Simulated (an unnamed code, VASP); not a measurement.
# ZrO2: VASP beside the unnamed code

One calculation is typed for both programs; each brings its own data sets. How far apart do they land? The structure shown is the end of the unnamed-code relaxation below.

Calculated with the unnamed code; plane waves, with VASP 6.6.1 beside it; PBEsol.

## 1. The structure

Symmetry: P4_2/nmc, No. 137, tetragonal system. The conventional cell has a = 3.468 Å, b = 3.468 Å, c = 4.916 Å, α = 90.00°, β = 90.00°, γ = 90.00°. Nearest to Zr lie 8 O at 2.08 to 2.18 Å. Nearest to O lie 4 Zr at 2.08 to 2.18 Å. Farther neighbours and most contacts between anions are not listed.

As a file:

```cif
data_structure
_symmetry_space_group_name_H-M 'P 1'
_symmetry_Int_Tables_number 1
_cell_length_a 3.4681
_cell_length_b 3.4681
_cell_length_c 4.9157
_cell_angle_alpha 90.000
_cell_angle_beta 90.000
_cell_angle_gamma 90.000
_cell_volume 59.12
loop_
_atom_site_label
_atom_site_type_symbol
_atom_site_fract_x
_atom_site_fract_y
_atom_site_fract_z
_atom_site_occupancy
Zr1 Zr 0.00000 0.00000 0.00000 1
Zr2 Zr 0.50000 0.50000 0.50000 1
O3 O 0.00000 0.50000 0.23257 1
O4 O 0.00000 0.50000 0.73257 1
O5 O 0.50000 0.00000 0.26743 1
O6 O 0.50000 0.00000 0.76743 1
```

## 2. The unnamed code: relaxation, PBEsol

The unnamed code runs on its PAW soft_1 files.

This run makes the geometry at which the two programs are then compared.

input.yaml

```yaml
crystal:
  lattice:
    - [3.5844389413, 0.0, 0.0]
    - [0.0, 3.5844389413, 0.0]
    - [0.0, 0.0, 5.1785312809]
  atoms:
    - { symbol: Zr, position: [0.0, 0.0, 0.0] }
    - { symbol: Zr, position: [0.5, 0.5, 0.5] }
    - { symbol: O, position: [0.0, 0.5, 0.2012016243] }
    - { symbol: O, position: [0.0, 0.5, 0.7012016243] }
    - { symbol: O, position: [0.5, 0.0, 0.2987983757] }
    - { symbol: O, position: [0.5, 0.0, 0.7987983757] }
kpoints:
  mp_grid: { grid: [8, 8, 6] }
scf:
  occupations: { method: fermi_dirac, width: 0.02 }
hamiltonian:
  xc: pbesol
  pseudopotentials: { kind: paw, paw: { folder: soft_1 }, xc_functional: pbe }
basis:
  ecutwfc: 600
output:
  forces: true
  stress: true
  write_density: true
  write_potential: true
  elf: true
  volumetric_format: npy
relax:
  f_tol: 0.005
  max_steps: 70
  cell: { stress_tol: 0.02, p_target: 30 }
```

Started as:

```console
$ dft run input.yaml --threads 4 --pin off --max-ram 10240MiB --backend cpu --events-out ev --progress --plain --runs-dir out
```

Numbers of over 12 decimals in the logs are rounded to 6 here.

What it wrote:

```text
Engine: dft, aarch64-unknown-linux-gnu
Pseudopotentials: kind: paw
Pseudopotential: Zr, paw, valence charge 12, recommended cutoff 420 eV (normal), soft_1/Zr.paw
Pseudopotential: O, paw, valence charge 6, recommended cutoff 420 eV (normal), soft_1/O.paw
Functional definition: PBEsol
  exchange = pbesol_x
  correlation = pbesol_c
Crystal: 6 atoms, lattice volume = 66.535 Å³
Basis set: ecut = 600 eV, 2213 PW (Γ), exchange–correlation on 60×60×90 points (8 copies of the dense FFT grid, shifted against one another)
Bands: 30, of which v1, the nominal top of the filled ones, is band 24 counted from 1 (23 counted from 0)
Symmetry: 16 space group operations
Space group: P42/nmc (ITA 137), of the structure as read, at distance tolerance 4.1e-5 Å
k-points: 60 of 384
Non-local potential: Zr, projectors of the file, l = 0: 3, l = 1: 2, l = 2: 2, l = 3: 1
Non-local potential: O, projectors of the file, l = 0: 2, l = 1: 2, l = 2: 1
PAW form: soft (Blöchl's): semilocal exchange-correlation on the pseudo side does not see the compensation charge
PAW frozen core: Zr, regenerated for the run's functional, and the local potential with it (the file was generated under x = pbe(κ = 0.804, μ = 0.219515), c = pbe(β = 0.066725))
PAW frozen core: O, regenerated for the run's functional, and the local potential with it (the file was generated under x = pbe(κ = 0.804, μ = 0.219515), c = pbe(β = 0.066725))
PAW one-centre angular grid: Zr, 590 points (default); XC on 64 Gauss nodes
PAW one-centre angular grid: O, 110 points (default); XC on 64 Gauss nodes
Initial density: superposition of atomic densities (chi_scale 0.1, normalization cell, long waves kept (reshape's long-wave potential 0.00 eV rms))
Initial wavefunctions: pseudopotential atomic-orbital guess
Functional: x = pbesol(κ = 0.804, μ = 0.123457), c = pbesol(β = 0.046)
SCF iter   1: F=—  HF=-10511.609654 eV  |F-HF|=—  |Δ(HF+E_count)|=         —  Δρ=5.38e-2  dr2=1.61e0  ethr=3.10e-3  ⟨swp⟩=6.0  Hψ=7472  notcnv=0
preconditioner: auto → Resta (q_TF=auto, 2.584 Å⁻¹)  ε∞=4.2  [insulator: Δε(μ)=4.058 eV  Ē_g=16.870 eV  σ=0.020 eV  W_gap=1.00  n_scr=20 (ndim 8)  ℏωp=30.2 eV  f_vac=0.000  D(μ)=0.00/eV (n_scr^D=0)  ε∞_Penn≈4.2]
SCF iter   2: F=—  HF=-10511.504604 eV  |F-HF|=—  |Δ(HF+E_count)|=   1.05e-1  Δρ=3.18e-2  dr2=4.86e-1  ethr=3.10e-3  ⟨swp⟩=2.0  Hψ=2475  notcnv=0  defer=58
SCF iter   3: F=—  HF=-10511.491308 eV  |F-HF|=—  |Δ(HF+E_count)|=   1.33e-2  Δρ=1.48e-2  dr2=1.56e-1  ethr=1.01e-3  ⟨swp⟩=2.1  Hψ=2693  notcnv=0  defer=120
SCF iter   4: F=—  HF=-10511.462349 eV  |F-HF|=—  |Δ(HF+E_count)|=   2.90e-2  Δρ=3.05e-3  dr2=5.59e-3  ethr=3.25e-4  ⟨swp⟩=2.0  Hψ=2879  notcnv=0  defer=120
SCF iter   5: F=—  HF=-10511.465497 eV  |F-HF|=—  |Δ(HF+E_count)|=   3.15e-3  Δρ=6.34e-4  dr2=2.39e-4  ethr=1.16e-5  ⟨swp⟩=2.1  Hψ=2630  notcnv=0  defer=120
SCF iter   6: F=—  HF=-10511.465658 eV  |F-HF|=—  |Δ(HF+E_count)|=   1.61e-4  Δρ=1.51e-4  dr2=1.24e-5  ethr=4.97e-7  ⟨swp⟩=2.0  Hψ=2627  notcnv=0  defer=120
SCF iter   7: F=—  HF=-10511.465703 eV  |F-HF|=—  |Δ(HF+E_count)|=   4.53e-5  Δρ=1.57e-5  dr2=1.03e-7  ethr=2.57e-8  ⟨swp⟩=2.1  Hψ=2711  notcnv=0  defer=120
SCF iter   8: F=-10511.465704 eV  HF=-10511.465704 eV  |F-HF|=3.51e-10  |Δ(HF+E_count)|=   2.22e-7  Δρ=2.18e-6  dr2=1.86e-9  ethr=2.08e-10  ⟨swp⟩=8.6  Hψ=11051  notcnv=0
SCF 1 converged in 8 iterations: F = -10511.465704 eV  dr2 = 1.86e-9
  greatest PAW one-centre occupation: 0.996 electrons in one spin orbital (limit 2), on the Zr atom at site 1 (counted from 0), in its partial waves of l = 0
relax step   1: F+E_penalty+E_count = -10511.46570365 eV  Δ(F+E_penalty+E_count) = +0.000e0 eV  max|allowed force component| = 8.571e-5 eV/Å  Δτ_max = 0.0000 Å  P = -0.002 GPa  Ω = 66.535 Å³  (8 SCF iters, dr2 threshold 1.00e-7 eV, accepted)
[...]
relax step   6: F+E_penalty+E_count = -10510.85505662 eV  Δ(F+E_penalty+E_count) = +1.227e-3 eV  max|allowed force component| = 9.812e-3 eV/Å  Δτ_max = 0.0246 Å  P = +29.587 GPa  Ω = 59.139 Å³  energy of the carried Pulay correction = +6.971e-4 eV  (9 SCF iters, accepted)
[...]
relax step   7: F+E_penalty+E_count = -10510.85307937 eV  Δ(F+E_penalty+E_count) = +1.977e-3 eV  max|allowed force component| = 6.158e-4 eV/Å  Δτ_max = 0.0163 Å  P = +30.004 GPa  Ω = 59.123 Å³  energy of the carried Pulay correction = +6.990e-4 eV  (5 SCF iters, dr2 threshold 6.00e-7 eV, accepted)
[...]
relax step   8: F+E_penalty+E_count = -10510.85250587 eV  Δ(F+E_penalty+E_count) = +5.735e-4 eV  max|allowed force component| = 5.001e-4 eV/Å  Δτ_max = 0.0000 Å  P = +30.000 GPa  Ω = 59.123 Å³  stress off target by 1.38e-2 GPa  SCF on the basis re-selected at this cell (its energy is not comparable with the rows above)  (6 SCF iters)
basis re-selected at this cell: Δ(F+E_penalty+E_count) = +5.735e-4 eV, ΔP = -0.004 GPa vs the last step (what re-selecting the basis moved, of the pressure what is left beyond the Pulay correction that the steps carried, after the strain that the cell walked since its last selection, with what the two solves' SCF thresholds leave and, on support functions, any second-order correction that the steps lacked; it is no measure of the basis error at this ecutwfc). The dense FFT grid was sized anew with the basis: this SCF ran on 30×30×40 points, the steps before it on 30×30×45, so part of this shift can come from that change (see relax.cell in the input reference). [rest of the remark cut]
SCF converged after 6 iterations
Free energy (F): -10510.852506 eV
Harris-Foulkes:  -10510.852506 eV  (|F-HF|=9.09e-12)
Internal energy: -10510.852506 eV  (E = F + TS)
E sigma→0 (E₀):  -10510.852506 eV
Fermi energy:    15.546346 eV
--- Per-component energies (eV) ---
  E_band       = -42.274481
  E_kinetic    = 1329.090318
  E_local      = -2055.393248  (includes V_loc(G=0)·N_el)
  E_nonlocal   = 359.812198
  E_hartree    = 715.086869
  E_xc         = -599.476411
  E_vxc        = -740.136965  (∫ρ·V_xc dr)
  E_paw        = -6448.880305  (= ΣΔE_a)
  E_vpaw       = -365.821329  (= ΣTr[D̂ρ^β])
  E_aug_tail   = 0.000797  (compensation charges beyond the density's cutoff)
  E_ewald      = -3811.565318
  E_core_change = 0.472594  (= ΣΔE_core)
  E_smearing   = -0.000000  (= −TS)
  E_closure    = 0.000000  (closes the sum)
  Σ components = -10510.852506   (vs F -10510.852506, Δ=0.00e0)
--- Forces (eV/Å), atoms counted from 1 ---
  atom   1  Zr    -0.00000000    -0.00000000     0.00000000
  atom   2  Zr     0.00000000     0.00000000     0.00000000
  atom   3  O     -0.00000000    -0.00000000     0.00050014
  atom   4  O      0.00000000     0.00000000     0.00050014
  atom   5  O      0.00000000     0.00000000    -0.00050014
  atom   6  O     -0.00000000    -0.00000000    -0.00050014
  max |Σ_I F_I| component: 1.73e-18 eV/Å
--- Stress (GPa, compression-positive) ---
       29.992574      -0.000000      -0.000000
       -0.000000      29.992574       0.000000
       -0.000000       0.000000      30.013819
  P = ⅓ Tr σ = 29.9997 GPa (299.997 kbar)
--- Band table (eV; the first three rows and the last of 60) ---
  k-point 0: bands = [... 20 lower, 13.1985, 13.1985, 13.2168, 13.5801, 17.4077, 17.6548, 17.9507, 19.1055, ... 2 higher]
  k-point 1: bands = [... 20 lower, 12.5082, 13.0838, 13.2305, 13.2305, 17.4997, 17.9351, 18.0758, 18.9613, ... 2 higher]
  k-point 2: bands = [... 20 lower, 12.9107, 12.9107, 13.2818, 13.2818, 17.7630, 18.3610, 18.3775, 18.5972, ... 2 higher]
  k-point 59: bands = [... 20 lower, 12.1838, 12.1838, 13.5141, 13.5141, 18.7957, 18.7957, 18.9277, 18.9277, ... 2 higher]
--- Relaxed structure (7 steps of the walk, 6 accepted, 1 SCFs on fresh bases) ---
  F+E_penalty+E_count = -10510.85250587 eV   max|allowed force component| = 5.001e-4 eV/Å   (the final SCF, on the basis selected at the relaxed cell)
  cell:  # Å, volume = 59.1233 Å³
    - [3.468063, 0, 0]
    - [0, 3.468063, 0]
    - [0, 0, 4.915694]
  atoms:
    - { symbol: Zr, position: [0, 0, 0] }
    - { symbol: Zr, position: [0.5, 0.5, 0.5] }
    - { symbol: O, position: [0, 0.5, 0.232574] }
    - { symbol: O, position: [0, 0.5, 0.732574] }
    - { symbol: O, position: [0.5, 0, 0.267426] }
    - { symbol: O, position: [0.5, 0, 0.767426] }
```

Together with a second run for the bands (not shown), it took 29 s on 4 threads of Arm Neoverse V1, shared host.

## 3. VASP: single point, PBEsol

The same cell, functional, mesh and smearing now go to VASP, with its own data sets.

Lines of VASP's logs that name or quote its potential files are left out.

INCAR

```
SYSTEM = ZrO2
PREC = Accurate
ENCUT = 600
EDIFF = 1E-06
NELM = 120
ISMEAR = -1
SIGMA = 0.02
LREAL = .FALSE.
ALGO = Normal
GGA = PS
NBANDS = 30
LASPH = .TRUE.
LORBIT = 11
LWAVE = .FALSE.
LCHARG = .FALSE.
ISIF = 2
GGA_COMPAT = .FALSE.
EFERMI = MIDGAP
KPAR = 2
```

POSCAR

```
ZrO2
1.0
    3.4680631869      0.0000000000      0.0000000000
    0.0000000000      3.4680631869      0.0000000000
    0.0000000000      0.0000000000      4.9156938829
Zr O
2 4
Direct
    0.0000000000      0.0000000000      0.0000000000
    0.5000000000      0.5000000000      0.5000000000
    0.0000000000      0.5000000000      0.2325739737
    0.0000000000      0.5000000000      0.7325739737
    0.5000000000      0.0000000000      0.2674260263
    0.5000000000      0.0000000000      0.7674260263
```

KPOINTS

```
Automatic mesh
0
Gamma
8 8 6
0 0 0
```

PAW data sets: Zr_sv and O (PBE family, release 64).

Started as:

```console
$ mpirun -np 2 vasp_std
```

What it wrote:

```text
[banner, memory and clock lines left out]
running    2 mpi-ranks, on    1 nodes
 distrk:  each k-point on    1 cores,    2 groups
 distr:  one band on    1 cores,    1 groups

 POSCAR found type information on POSCAR ZrO
 POSCAR found :  2 types and       6 ions
|                                                                             |
|               ----> ADVICE to this user running VASP <----                  |
|                                                                             |
|     You enforced a specific xc type in the INCAR file but a different       |
|     [... a line on the potential file left out ...]
|     I HOPE YOU KNOW WHAT YOU ARE DOING!                                     |
|                                                                             |

 LDA part: xc-table for (Slater+PW92), standard interpolation
 POSCAR, INCAR and KPOINTS ok, starting setup
 FFT: planning ... GRIDC
 FFT: planning ... GRID_SOFT
 FFT: planning ... GRID
 WAVECAR not read
 entering main loop
       N       E                     dE             d eps       ncg     rms          rms(c)
DAV:   1     0.488225501543E+03    0.48823E+03   -0.30527E+04  3600   0.187E+03
DAV:   2    -0.372826573962E+02   -0.52551E+03   -0.50437E+03  4590   0.471E+02
DAV:   3    -0.689751528363E+02   -0.31692E+02   -0.31507E+02  5326   0.112E+02
DAV:   4    -0.705372226325E+02   -0.15621E+01   -0.15605E+01  5226   0.198E+01
DAV:   5    -0.705654445177E+02   -0.28222E-01   -0.28220E-01  4708   0.256E+00    0.446E+01
DAV:   6    -0.593156181857E+02    0.11250E+02   -0.54365E+01  4126   0.488E+01    0.200E+01
DAV:   7    -0.593859081012E+02   -0.70290E-01   -0.35933E+00  5246   0.108E+01    0.104E+01
DAV:   8    -0.593530751600E+02    0.32833E-01   -0.35075E-01  4260   0.443E+00    0.919E-01
DAV:   9    -0.593444556259E+02    0.86195E-02   -0.89357E-02  4456   0.167E+00    0.442E-01
DAV:  10    -0.593442493229E+02    0.20630E-03   -0.16536E-02  4088   0.103E+00    0.285E-01
DAV:  11    -0.593441262389E+02    0.12308E-03   -0.18292E-03  4242   0.344E-01    0.113E-01
DAV:  12    -0.593441127396E+02    0.13499E-04   -0.13022E-04  4630   0.808E-02    0.174E-02
DAV:  13    -0.593441136449E+02   -0.90530E-06   -0.14956E-05  4824   0.259E-02    0.116E-02
DAV:  14    -0.593441136881E+02   -0.43158E-07   -0.43026E-07  2580   0.508E-03
   1 F= -.59344114E+02 E0= -.59344114E+02  d E =0.000000E+00
```

OUTCAR, selected parts (step 3):

```text
ion  position               nearest neighbor table
   1  0.000  0.000  0.000-   3 2.08   6 2.08   3 2.08   6 2.08   5 2.18   4 2.18   5 2.18   4 2.18
                             2 3.47   2 3.47   2 3.47   2 3.47   2 3.47   2 3.47   2 3.47   2 3.47
   2  0.500  0.500  0.500-   4 2.08   5 2.08   5 2.08   4 2.08   3 2.18   6 2.18   3 2.18   6 2.18
                             1 3.47   1 3.47   1 3.47   1 3.47   1 3.47   1 3.47   1 3.47   1 3.47
   3  0.000  0.500  0.233-   1 2.08   1 2.08   2 2.18   2 2.18
   4  0.000  0.500  0.733-   2 2.08   2 2.08   1 2.18   1 2.18
   5  0.500  0.000  0.267-   2 2.08   2 2.08   1 2.18   1 2.18
   6  0.500  0.000  0.767-   1 2.08   1 2.08   2 2.18   2 2.18

  LATTYP: Found a simple tetragonal cell.
 ALAT       =     3.4680631869
 C/A-ratio  =     1.4174176242

 Subroutine GETGRP returns: Found 16 space group operations
 (whereof  8 operations were pure point group operations)

The static configuration has the point symmetry D_2d.
 The point group associated with its full space group is D_4h.

 Found     60 irreducible k-points:

   k-points           NKPTS =     60   k-points in BZ     NKDIM =     60   number of bands    NBANDS=     30

   dimension x,y,z NGX =    28 NGY =   28 NGZ =   40
   dimension x,y,z NGXF=    56 NGYF=   56 NGZF=   80

   ENCUT  =  600.0 eV  44.10 Ry    6.64 a.u.   6.93  6.93  9.82*2*pi/ulx,y,z

   NELECT =      48.0000    total number of electrons

 k-points in reciprocal lattice and weights: Automatic mesh
   0.00000000  0.00000000  0.00000000       0.003
   0.12500000  0.00000000  0.00000000       0.010
   0.25000000  0.00000000  0.00000000       0.010
   0.37500000  0.00000000  0.00000000       0.010
   0.50000000  0.00000000  0.00000000       0.005
   0.12500000  0.12500000  0.00000000       0.010
   0.25000000  0.12500000  0.00000000       0.021
   0.37500000  0.12500000  0.00000000       0.021
   0.50000000  0.12500000  0.00000000       0.010
[...]
0.50000000  0.37500000  0.50000000       0.010
   0.50000000  0.50000000  0.50000000       0.003

 average (electrostatic) potential at core
       1 -73.6433       2 -73.6433       3 -65.3706       4 -65.3706       5 -65.3706
       6 -65.3706

 E-fermi :  10.0837

 k-point     1 :       0.0000    0.0000    0.0000
  band No.  band energies     occupation
    ...
     20       6.6402      2.00000
     21       7.7539      2.00000
     22       7.7539      2.00000
     23       7.7726      2.00000
     24       8.1337      2.00000
     25      11.9507      0.00000
     26      12.1987      0.00000
     27      12.5001      0.00000
     28      13.6678      0.00000
     29      15.2726      0.00000
    ...

 k-point     2 :       0.1250    0.0000    0.0000
  band No.  band energies     occupation
    ...
     20       6.7350      2.00000
     21       7.3588      2.00000
     22       7.3895      2.00000
     23       7.8118      2.00000
     24       8.1351      2.00000
     25      12.2918      0.00000
     26      12.3136      0.00000
     27      12.6515      0.00000
     28      13.6712      0.00000
     29      15.3289      0.00000
    ...

 k-point     3 :       0.2500    0.0000    0.0000
  band No.  band energies     occupation
    ...
     20       6.4699      2.00000
     21       6.6479      2.00000
     22       7.1011      2.00000
     23       7.8873      2.00000
     24       7.9170      2.00000
     25      12.5080      0.00000
     26      12.7789      0.00000
     27      12.9289      0.00000
     28      13.6849      0.00000
     29      15.5922      0.00000
    ...

  Total       11.2511723     11.2511723     11.2456209      0.0000000      0.0000000      0.0000000
  in kB      304.8944531    304.8944531    304.7440179      0.0000000      0.0000000      0.0000000
  external PRESSURE =     304.8443080 kB  Pullay stress =       0.0000000 kB

  energy-cutoff  :      600.00
  volume of cell :       59.12
      direct lattice vectors                 reciprocal lattice vectors
     3.468063187  0.000000000  0.000000000     0.288345381  0.000000000  0.000000000
     0.000000000  3.468063187  0.000000000     0.000000000  0.288345381  0.000000000
     0.000000000  0.000000000  4.915693883     0.000000000  0.000000000  0.203430080

 POSITION                                       TOTAL-FORCE (eV/Angst)
 -----------------------------------------------------------------------------------
      0.00000      0.00000      0.00000        -0.000000      0.000000      0.000000
      1.73403      1.73403      2.45785         0.000000      0.000000      0.000000
      0.00000      1.73403      1.14326         0.000000      0.000000      0.015679
      0.00000      1.73403      3.60111         0.000000      0.000000      0.015679
      1.73403      0.00000      1.31458         0.000000      0.000000     -0.015679
      1.73403      0.00000      3.77243        -0.000000      0.000000     -0.015679
 -----------------------------------------------------------------------------------
    total drift:                                0.000000      0.000000      0.000000

  FREE ENERGIE OF THE ION-ELECTRON SYSTEM (eV)
  ---------------------------------------------------
  free  energy   TOTEN  =       -59.3441136881 eV

  energy  without entropy=      -59.3441136881  energy(sigma->0) =      -59.34411369

 total charge
# of ion       s       p       d       tot
------------------------------------------
    1        2.196   6.088   1.494   9.778
    2        2.196   6.088   1.494   9.778
    3        1.563   3.587   0.000   5.150
    4        1.563   3.587   0.000   5.150
    5        1.563   3.587   0.000   5.150
    6        1.563   3.587   0.000   5.150
--------------------------------------------------
tot         10.643  26.526   2.989  40.158

[... 3 further parts left out ...]
```

The run ends at a pressure of 30.48 GPa, with forces up to 0.016 eV/Å.

## 4. Differences

Known differences besides the potentials themselves: the unnamed code makes its cores anew for this functional, VASP keeps those of its PBE data sets; the unnamed code's pressure holds a Pulay correction, VASP's none. Total energies have different zeros and are not compared.

Both answers:

| quantity | unnamed code | VASP | difference |
| --- | --- | --- | --- |
| pressure (GPa) | 30.00 | 30.48 | -0.48 |
| gap on the k mesh (eV) | 3.744 | 3.734 | +0.010 |

The largest component of a force difference here is 15 meV/Å. A gap on the mesh is an upper bound, since the band edges may lie between its points.

## 5. What came out

```
difference in gap on the k mesh (single point, PBEsol) : 0.010 eV
r.m.s. force difference (single point, PBEsol)         : 7.2 meV/Å
```

**Reading.** The r.m.s. force difference is 7.2 meV/Å (single point, PBEsol), within the 12 meV/Å picked in this series as the mark of a large difference. Such differences can come from data sets, numerical settings and the points named under the comparisons, not from the functional's error against experiment.

[Lines on the potential files, build, host, timing and source positions are cut from VASP's logs without a mark.]

[Logs are printed without paths, hosts, clocks, repeated set-up lines and the standing remarks that a program may print on its own settings, such as how far it seeks lower states.]

[Hosts, paths, dates, database ids (printed as entryN), source tags and the programs' standing remarks are cut or masked in the printed files.]

[VASP runs that did not converge can be left out without a line of their own.]
